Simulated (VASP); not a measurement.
Here is a VASP 6.6.1 calculation.

File POSCAR:

```
LaBRh3
1.0
    4.3161110164      0.0000000000      0.0000000000
    0.0000000000      4.3161110164      0.0000000000
    0.0000000000      0.0000000000      4.3161110164
La B Rh
1 1 3
Direct
    0.0000000000      0.0000000000      0.0000000000
    0.5000000000      0.5000000000      0.5000000000
    0.0000000000      0.5000000000      0.5000000000
    0.5000000000      0.0000000000      0.5000000000
    0.5000000000      0.5000000000      0.0000000000
```

Contents of INCAR.step1:

```
PREC = Accurate ; ENCUT = 520
ISMEAR = -1 ; SIGMA = 0.1
LREAL = F ; LASPH = T
NELM = 100 ; NBANDS = 38
GGA = PE ; ALGO = Normal
EDIFF = 1E-4 ; LWAVE = T
LCHARG = F
```

File INCAR.step2:

```
PREC = Accurate ; ENCUT = 520
EDIFF = 1E-6 ; ISMEAR = -1
SIGMA = 0.1 ; LREAL = F
LASPH = T ; NELM = 100
ALGO = Normal ; ISIF = 2
LWAVE = F ; LCHARG = T
METAGGA = R2SCAN ; LMIXTAU = T
IVDW = 12 ; VDW_S6 = 1.0
VDW_S8 = 0.78981345 ; VDW_A1 = 0.49484001
VDW_A2 = 5.73083694 ; LELF = T
LVHAR = T ; NBANDS = 38
ISTART = 1
```

KPOINTS

```
regular mesh
0
Gamma
  6 6 6
```

Potentials or basis: VASP PAW PBE potentials, release 64 (La, B, Rh_pv).

Run with:

```sh
$ cat potpaw_PBE.64/La/POTCAR potpaw_PBE.64/B/POTCAR potpaw_PBE.64/Rh_pv/POTCAR > POTCAR
$ cp INCAR.step1 INCAR
$ mpirun -np 1 vasp_std > vasp.out
$ cp INCAR.step2 INCAR
$ mpirun -np 1 vasp_std > vasp.out
```

Predict the band gap on the k mesh.

zero (an odd number of electrons rules out a gap without spin polarisation).

Predict the pressure.

-8.6 GPa.

What does it give for the dispersion energy per atom?

-0.234 eV.

Caveat: the cell stands under tension; the PAW data sets were made with another functional, which shifts forces and pressure a little; spin-orbit coupling is left out, which moves the levels of the heavy elements.

Cost: the r2SCAN+D3(BJ) single point behind this (5 atoms in its input) needed 2.7 min of wall time on one MPI rank of Intel Xeon Platinum 8259CL (Skylake/Cascade Lake). The host was shared, so the time is rough.
